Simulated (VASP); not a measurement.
Crystal: BPt2.

```xyz
6
Lattice="2.9283 0.0000 0.0000 -1.4642 2.5360 0.0000 0.0000 0.0000 10.3572" Properties=species:S:1:pos:R:3 pbc="T T T"
B     1.4642    0.8453    7.7679
B     0.0000    1.6907    2.5893
Pt    1.4642    0.8453    3.9750
Pt    0.0000    1.6907    6.3822
Pt    0.0000    1.6907    9.1536
Pt    1.4642    0.8453    1.2036
```

The cell comes from a database or a generator and needn't be the stable form of this composition.

| Item | Value |
| --- | --- |
| Program | VASP 6.6.1 |
| Task | relaxation of cell and atoms |
| Functional | PBE |
| Potentials or basis | VASP PAW PBE potentials, release 64 (B, Pt) |
| Cutoff | 600 eV |
| k mesh | 6 × 6 × 2 |
| Occupations | gaussian, width 0.1 eV |
| Spin | no spin polarisation |

At the start: pressure 4.0 GPa; volume 12.82 Å³/atom.

Problem. Where does the relaxation end?

Solution. Over 4 steps the energy falls by 3.2 meV/atom and the volume is 13.04 Å³/atom (+1.7 %); space group P6_3/mmc (No. 194, to 0.05 Å).

The path:
```csv
step,energy change (eV),largest force (eV/Å),pressure (GPa),volume (Å³)
1,0.0000,0.1473,4.04,76.91
2,0.0438,0.4265,-7.34,80.57
3,-0.0164,0.0617,-0.14,78.14
4,-0.0193,0.0086,-0.06,78.23
```

Final structure:
```cif
data_structure
_symmetry_space_group_name_H-M 'P 1'
_symmetry_Int_Tables_number 1
_cell_length_a 2.9540
_cell_length_b 2.9540
_cell_length_c 10.3523
_cell_angle_alpha 90.000
_cell_angle_beta 90.000
_cell_angle_gamma 120.000
_cell_volume 78.23
loop_
_atom_site_label
_atom_site_type_symbol
_atom_site_fract_x
_atom_site_fract_y
_atom_site_fract_z
_atom_site_occupancy
B1 B 0.66667 0.33333 0.75000 1
B2 B 0.33333 0.66667 0.25000 1
Pt1 Pt 0.66667 0.33333 0.38382 1
Pt2 Pt 0.33333 0.66667 0.61618 1
Pt3 Pt 0.33333 0.66667 0.88382 1
Pt4 Pt 0.66667 0.33333 0.11618 1
```

Caveat: the k mesh is coarse (spacing up to 0.41 Å⁻¹), so the values aren't converged.

The PBE cell relaxation behind this (6 atoms in its input) took 86 s (wall time) on one MPI rank of Intel Xeon Platinum 8488C (Sapphire Rapids). The command was `mpirun -np 1 vasp_std > vasp.out`. The host was shared, so the time is rough.
